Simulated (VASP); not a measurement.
Input of a VASP 6.6.1 run:

Contents of INCAR:

```
SYSTEM = LiGdS2
PREC     = Accurate       ! precision mode
ENCUT    = 600            ! plane-wave cutoff, eV
EDIFF    = 1E-6           ! SCF threshold, eV
ISMEAR   = 0              ! smearing method
SIGMA    = 0.05           ! smearing width, eV
LREAL    = .False.        ! projectors in reciprocal space
LASPH    = .True.         ! aspherical terms in the spheres
NELM     = 150            ! most SCF steps
ALGO     = Normal         ! electronic algorithm
ISIF     = 4              ! what is computed and relaxed
LWAVE    = .False.        ! write WAVECAR
LCHARG   = .False.        ! write CHGCAR
ISPIN    = 2              ! spin polarisation
MAGMOM   = 7.66 0 0 0     ! initial moments
LORBIT   = 11             ! projections on sites
LMAXMIX  = 6              ! l up to which the mixer works
LDAU     = .True.         ! DFT+U
LDAUTYPE = 2            
LDAUL    = 3 -1 -1        ! shell
LDAUU    = 6 0 0          ! U, eV
LDAUJ    = 0 0 0        
LDAUPRINT= 1            
GGA      = CA             ! functional
IBRION   = 2              ! ionic algorithm
NSW      = 60             ! ionic steps
EDIFFG   = -0.02          ! ionic threshold
```

KPOINTS

```
Automatic mesh
0
Gamma
  6 6 4
  0 0 0
```

Contents of POSCAR:

```
LiGdS2
1.0
    3.9462219047      0.0000000000      0.0000000000
    0.0000000000      3.9462219047      0.0000000000
    0.0000000000      0.0000000000      5.3669097450
Gd Li S
1 1 2
Direct
    0.5000000000      0.5000000000      0.5000000000
    0.0000000000      0.0000000000      0.0000000000
    0.0000000000      0.0000000000      0.5000000000
    0.5000000000      0.5000000000      0.0000000000
```

Potentials or basis: VASP PAW PBE potentials, release 64 (Gd, Li_sv, S).

The run is started by

```sh
$ cat potpaw_PBE.64/Gd/POTCAR potpaw_PBE.64/Li_sv/POTCAR potpaw_PBE.64/S/POTCAR > POTCAR
$ mpirun -np 1 vasp_std > vasp.out
```

(1) Estimate the site moments.

(2) What does it give for the band gap on the k mesh?

(3) Estimate the net moment.

Results:

(1) Gd +6.88; Li -0.00; S -0.03 μB.

(2) none (metal or under the smearing width).

(3) 7.00 μB per cell.

Caveat: the relaxation stopped at its first step, so nothing moved; spin-orbit coupling is left out, which moves the levels of the heavy elements; a cell with one magnetic atom can't hold antiferromagnetic order, which such compounds often take.

Run time: the LDA+U cell relaxation behind this (4 atoms in its input) took 2.2 min on one MPI rank of AMD EPYC 9R45 (Zen 5). The host was shared with other jobs.
